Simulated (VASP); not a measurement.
# BiBrO (P4/nmm) in VASP: electric field gradients with PBE0

Aim: the electric field gradients of BiBrO with PBE0.

Program: VASP 6.6.1. These are calculated values, not measurements. Logs are shortened: lines on timing, memory, paths and dates and some standing lists are left out, and cuts for length are marked.

## Step 1: The cell of the first run

Symmetry: P4/nmm, No. 129, tetragonal system. The conventional cell has a = 3.916 Å, b = 3.916 Å, c = 8.077 Å, α = 90.00°, β = 90.00°, γ = 90.00°. Within 3.1 Å of Bi (site symmetry 4mm) lie 4 O at 2.32 Å. Br (site symmetry 4mm) has 6 Bi at 3.16 to 4.05 Å and 4 O at 3.39 Å and 8 Br at 3.75 to 3.92 Å within 4.2 Å. O (site symmetry -4m2) has 4 Bi at 2.32 Å and 4 O at 2.77 Å within 3.1 Å.

## Step 2: Electric field gradients, PBE0

Contents of POSCAR:

```
BiBrO
1.0
    3.9160000000      0.0000000000      0.0000000000
    0.0000000000      3.9160000000      0.0000000000
    0.0000000000      0.0000000000      8.0770000000
Bi Br O
2 2 2
Direct
    0.5000000000      0.0000000000      0.8453776451
    0.0000000000      0.5000000000      0.1546223549
    0.5000000000      0.0000000000      0.3433771390
    0.0000000000      0.5000000000      0.6566228610
    0.5000000000      0.5000000000      0.0000000000
    0.0000000000      0.0000000000      0.0000000000
```

Contents of INCAR.step1:

```
PREC     = Accurate       # precision mode
ENCUT    = 520            # plane-wave cutoff, eV
ISMEAR   = 0              # smearing method
SIGMA    = 0.01           # smearing width, eV
LREAL    = F              # projectors in reciprocal space
LASPH    = T              # aspherical terms in the spheres
NELM     = 60             # most SCF steps
ALGO     = Normal         # electronic algorithm
ISIF     = 2              # what is computed and relaxed
LWAVE    = T              # write WAVECAR
LCHARG   = F              # write CHGCAR
GGA      = PE             # functional
EDIFF    = 1E-5           # SCF threshold, eV
NBANDS   = 37             # bands
LUSENCCL = F
```

Contents of INCAR.step2:

```
PREC     = Accurate       # precision mode
ENCUT    = 520            # plane-wave cutoff, eV
EDIFF    = 1E-8           # SCF threshold, eV
ISMEAR   = 0              # smearing method
SIGMA    = 0.01           # smearing width, eV
LREAL    = F              # projectors in reciprocal space
LASPH    = T              # aspherical terms in the spheres
NELM     = 60             # most SCF steps
ALGO     = Normal         # electronic algorithm
ISIF     = 2              # what is computed and relaxed
LWAVE    = F              # write WAVECAR
LCHARG   = F              # write CHGCAR
GGA      = PE             # functional
LHFCALC  = T              # exact exchange
AEXX     = 0.25           # exact-exchange fraction
PRECFOCK = Fast         
LEFG     = T            
ISTART   = 1            
NBANDS   = 37             # bands
LUSENCCL = F
```

Contents of KPOINTS:

```
regular mesh
0
Gamma
  4 4 2
```

Potentials or basis: VASP PAW PBE potentials, release 64 (Bi_d, Br, O).

Launch:

```bash
$ cat potpaw_PBE.64/Bi_d/POTCAR potpaw_PBE.64/Br/POTCAR potpaw_PBE.64/O/POTCAR > POTCAR
$ cp INCAR.step1 INCAR
$ mpirun -np 1 vasp_std > vasp.out
$ cp INCAR.step2 INCAR
$ mpirun -np 1 vasp_std > vasp.out
```

OUTCAR:

```text
PREC = Accurate
   ENCUT = 520
   EDIFF = 1E-8
   ISMEAR = 0
   LREAL = F
   LASPH = T
   NELM = 60
   ISIF = 2
   GGA = PE
   LHFCALC = T
   AEXX = 0.25
   PRECFOCK = Fast
   ISTART = 1

 ion  position               nearest neighbor table
   1  0.500  0.000  0.845-   5 2.32   6 2.32   5 2.32   6 2.32   4 3.16   4 3.16   4 3.16   4 3.16
                             2 3.73   2 3.73   2 3.73   2 3.73
   2  0.000  0.500  0.155-   5 2.32   6 2.32   6 2.32   5 2.32   3 3.16   3 3.16   3 3.16   3 3.16
                             1 3.73   1 3.73   1 3.73   1 3.73
   3  0.500  0.000  0.343-   2 3.16   2 3.16   2 3.16   2 3.16
   4  0.000  0.500  0.657-   1 3.16   1 3.16   1 3.16   1 3.16
   5  0.500  0.500  0.000-   1 2.32   2 2.32   1 2.32   2 2.32
   6  0.000  0.000  0.000-   1 2.32   2 2.32   2 2.32   1 2.32

  LATTYP: Found a simple tetragonal cell.
 ALAT       =     3.9160000000
 C/A-ratio  =     2.0625638407

  Lattice vectors:

 A1 = (   3.9160000000,   0.0000000000,   0.0000000000)
 A2 = (   0.0000000000,   3.9160000000,   0.0000000000)
 A3 = (   0.0000000000,   0.0000000000,   8.0770000000)

Analysis of symmetry for initial positions (statically):
=====================================================================
 Subroutine PRICEL returns:
 Original cell was already a primitive cell.

 Routine SETGRP: Setting up the symmetry group for a
 simple tetragonal supercell.

 Subroutine GETGRP returns: Found 16 space group operations
 (whereof  8 operations were pure point group operations)
 out of a pool of 16 trial point group operations.

The static configuration has the point symmetry D_2d.
 The point group associated with its full space group is D_4h.

Analysis of symmetry for dynamics (positions and initial velocities):
=====================================================================
 Subroutine PRICEL returns:
 Original cell was already a primitive cell.

 Routine SETGRP: Setting up the symmetry group for a
 simple tetragonal supercell.

 Subroutine GETGRP returns: Found 16 space group operations
 (whereof  8 operations were pure point group operations)
 out of a pool of 16 trial point group operations.

The dynamic configuration has the point symmetry D_2d.
 The point group associated with its full space group is D_4h.

 Subroutine INISYM returns: Found 16 space group operations
 (whereof  8 operations are pure point group operations),
 and found     1 'primitive' translations

----------------------------------------------------------------------------------------

                                     Primitive cell

  volume of cell :     123.8612

  direct lattice vectors                    reciprocal lattice vectors
     3.916000000  0.000000000  0.000000000     0.255362615  0.000000000  0.000000000
     0.000000000  3.916000000  0.000000000     0.000000000  0.255362615  0.000000000
     0.000000000  0.000000000  8.077000000     0.000000000  0.000000000  0.123808345

  length of vectors
     3.916000000  3.916000000  8.077000000     0.255362615  0.255362615  0.123808345

  position of ions in fractional coordinates (direct lattice)
     0.500000000  0.000000000  0.845377645
     0.000000000  0.500000000  0.154622355
     0.500000000  0.000000000  0.343377139
     0.000000000  0.500000000  0.656622861
     0.500000000  0.500000000  0.000000000
     0.000000000  0.000000000  0.000000000

  ion indices of the primitive-cell ions
   primitive index   ion index
                 1           1
                 2           2
                 3           3
                 4           4
                 5           5
                 6           6

----------------------------------------------------------------------------------------

 KPOINTS: regular mesh

[... 57 lines left out ...]
   NSW    =      0    number of steps for IOM
   IBRION =     -1    ionic relax: 0-MD 1-quasi-New 2-CG
   NFREE  =      0    steps in history (QN), initial steepest desc. (CG)
   ISIF   =      2    stress and relaxation
   ISYM   =      3    0-nonsym 1-usesym 2-fastsym
   POTIM  = 0.5000    time-step for ionic-motion
   TEBEG  =    0.0;   TEEND  =   0.0 temperature during run
   PSTRESS=    0.0 pullay stress
   NELECT =      56.0000    total number of electrons
   NUPDOWN=      -1.0000    fix difference up-down
   EMIN   =  10.00;   EMAX   =-10.00  energy-range for DOS
   EFERMI =   0.00;   METHOD = LEGACY
   ISMEAR =     0;   SIGMA  =   0.01  broadening in eV -4-tet -1-fermi 0-gaus
   EFERMI_NEDOS =   21; number of points for ismear=-14 and -15
   IALGO  =     38    algorithm
   IMIX   =      1    mixing-type and parameters
     AMIX     =   0.40;   BMIX     =  1.00
     AMIX_MAG =   1.60;   BMIX_MAG =  1.00
  volume/ion in A,a.u.               =      20.64       139.31
  Fermi-wavevector in a.u.,A,eV,Ry     =   1.256490  2.374422 21.480429  1.578767
  Thomas-Fermi vector in A             =   2.390195
   LORBIT       =      0    0 simple, 1 ext, 2 COOP (PROOUT), +10 PAW based schemes
   GGA     = PE    functional components
   LHFCALC =     T    Hartree Fock is set to
   PRECFOCK=fast      Normal, Fast or Accurate (Low or Medium for compatibility)
   ENCUT4O =  -1.0   cutoff for four orbital integrals eV
   NKREDX  =     1    reduce k-point grid by
   NKREDY  =     1    reduce k-point grid by
   NKREDZ  =     1    reduce k-point grid by
   AEXX    =    0.2500 exact exchange contribution
   HFSCREEN=    0.0000 screening length (either q_TF or 0.3 A-1)
   HFSCREENC=   0.0000 screening length for correlation (either q_TF or 0.3 A-1)
   ENCUTFOCK=  -1.0 apply spherical cutoff to Coloumb kernel
   IVDW    =     0    specifies the selected vdW correction
   LEPSILON=     F    determine dielectric tensor
   LRPA    =     F    only Hartree local field effects (RPA)
 non-spin polarized calculation
 Gauss-broadening in eV      SIGMA  =   0.01
  energy-cutoff  :      520.00
  volume of cell :      123.86
 maximum number of plane-waves:      3356
 NGX is ok and might be reduce to    30
  NGX = 16; NGY = 16; NGZ = 36

 number of electron      55.9999981 magnetization

 Free energy of the ion-electron system (eV)
  ---------------------------------------------------
  ext. energy  EPLUGINS =         0.00000000
  ---------------------------------------------------
  free energy    TOTEN  =       -37.42217512 eV

  energy without entropy =      -37.42217512  energy(sigma->0) =      -37.42217512

 E-fermi :   3.2038     XC(G=0):  -7.9048

 val. band max:        3.0969009429   @ k =   0.5000   0.0000   0.5000
 cond. band min:       6.9858459886   @ k =   0.0000   0.0000   0.5000
 fundamental gap:      3.8889450458
 Fermi energy:         3.2038199088

 k-point     1 :       0.0000    0.0000    0.0000
  band No.  band energies     occupation
      1     -20.8625      2.00000
      2     -20.6313      2.00000
      3     -20.6313      2.00000
      4     -20.6177      2.00000
      5     -20.6095      2.00000
      6     -20.5755      2.00000
[... 469 lines left out ...]
     36      15.2593      0.00000
     37      16.0916      0.00000

------------------------ aborting loop because EDIFF is reached ----------------------------------------

  FORCE on cell =-STRESS in cart. coord.  units (eV):
  Direction    XX          YY          ZZ          XY          YZ          ZX
  --------------------------------------------------------------------------------------
  -------------------------------------------------------------------------------------
  Total        0.4573611      0.4573611      0.7209117      0.0000000      0.0000000      0.0000000
  in kB        5.9160844      5.9160844      9.3251801      0.0000000      0.0000000      0.0000000
  external PRESSURE =       7.0524497 kB  Pullay stress =       0.0000000 kB

 VOLUME and BASIS-vectors are now :
 -----------------------------------------------------------------------------
  energy-cutoff  :      520.00
  volume of cell :      123.86
      direct lattice vectors                 reciprocal lattice vectors
     3.916000000  0.000000000  0.000000000     0.255362615  0.000000000  0.000000000
     0.000000000  3.916000000  0.000000000     0.000000000  0.255362615  0.000000000
     0.000000000  0.000000000  8.077000000     0.000000000  0.000000000  0.123808345

 POSITION                                       TOTAL-FORCE (eV/Angst)
 -----------------------------------------------------------------------------------
      1.95800      0.00000      6.82812         0.000000     -0.000000      0.232141
      0.00000      1.95800      1.24888        -0.000000     -0.000000     -0.232141
      1.95800      0.00000      2.77346         0.000000      0.000000      0.007559
      0.00000      1.95800      5.30354         0.000000      0.000000     -0.007559
      1.95800      1.95800      0.00000         0.000000      0.000000      0.000000
      0.00000      0.00000      0.00000         0.000000     -0.000000      0.000000
 -----------------------------------------------------------------------------------
    total drift:                               -0.000000     -0.000000     -0.000007

  FREE ENERGIE OF THE ION-ELECTRON SYSTEM (eV)
  ---------------------------------------------------
  free  energy   TOTEN  =       -37.4221751209 eV

  energy  without entropy=      -37.4221751209  energy(sigma->0) =      -37.42217512

 Electric field gradients (V/A^2)
---------------------------------------------------------------------
 ion       V_xx      V_yy      V_zz      V_xy      V_xz      V_yz
---------------------------------------------------------------------
   1      54.538    54.538  -109.077     0.000    -0.000    -0.000
   2      54.538    54.538  -109.077     0.000    -0.000    -0.000
   3      26.896    26.896   -53.792    -0.000     0.000    -0.000
   4      26.896    26.896   -53.792     0.000    -0.000     0.000
   5       2.292     2.292    -4.583     0.000     0.000    -0.000
   6       2.292     2.292    -4.583     0.000    -0.000    -0.000
---------------------------------------------------------------------

 Electric field gradients after diagonalization (V/A^2)
 (convention: |V_zz| > |V_xx| > |V_yy|)
----------------------------------------------------------------------
 ion       V_xx      V_yy      V_zz     asymmetry (V_yy - V_xx)/ V_zz
----------------------------------------------------------------------
   1      54.538    54.538  -109.077       0.000
   2      54.538    54.538  -109.077       0.000
   3      26.896    26.896   -53.792       0.000
   4      26.896    26.896   -53.792       0.000
   5       2.292     2.292    -4.583       0.000
   6       2.292     2.292    -4.583       0.000
----------------------------------------------------------------------

           NMR quadrupolar parameters

 Cq : quadrupolar parameter    Cq=e*Q*V_zz/h
 eta: asymmetry parameters     (V_yy - V_xx)/ V_zz
 Q  : nuclear electric quadrupole moment in mb (millibarn)
----------------------------------------------------------------------
 ion       Cq(MHz)       eta       Q (mb)
----------------------------------------------------------------------
   1      -0.264       0.000       1.000
   2      -0.264       0.000       1.000
   3      -0.130       0.000       1.000
   4      -0.130       0.000       1.000
   5      -0.011       0.000       1.000
   6      -0.011       0.000       1.000
----------------------------------------------------------------------
```

Run time: 26 min. Hardware: 1 × NVIDIA H100 80GB with 1 thread of AMD EPYC 7R13 (Zen 3), shared host; peak memory 1.2 GiB.

What came out:

* Free energy: -37.4222 eV
* Pressure: 0.7 GPa
* Largest force: 0.232 eV/Å
* Band gap on the k mesh: 3.89 eV, indirect (least direct gap 4.02 eV)

Forces in eV/Å, atoms in the order of the input:
```
Bi   0.000  0.000  0.232
Bi   0.000  0.000 -0.232
Br   0.000  0.000  0.008
Br   0.000  0.000 -0.008
O    0.000  0.000  0.000
O    0.000  0.000  0.000
```

Stress tensor (GPa, compression positive):
```
0.59 0.00 0.00
0.00 0.59 0.00
0.00 0.00 0.93
```

Electric field gradients, principal values (V/Å²):
```
atom   least  middle  greatest (by size)
1 Bi  54.538  54.538            -109.077
2 Bi  54.538  54.538            -109.077
3 Br  26.896  26.896             -53.792
4 Br  26.896  26.896             -53.792
 5 O   2.292   2.292              -4.583
 6 O   2.292   2.292              -4.583
```

Caveat: without QUAD_EFG the Cq values of the log hold for a quadrupole moment of 1 mb, not for the nuclei; the PAW data sets were made with another functional, which shifts forces and pressure a little; spin-orbit coupling is left out, which moves the levels of the heavy elements. A k mesh can miss the band edges.
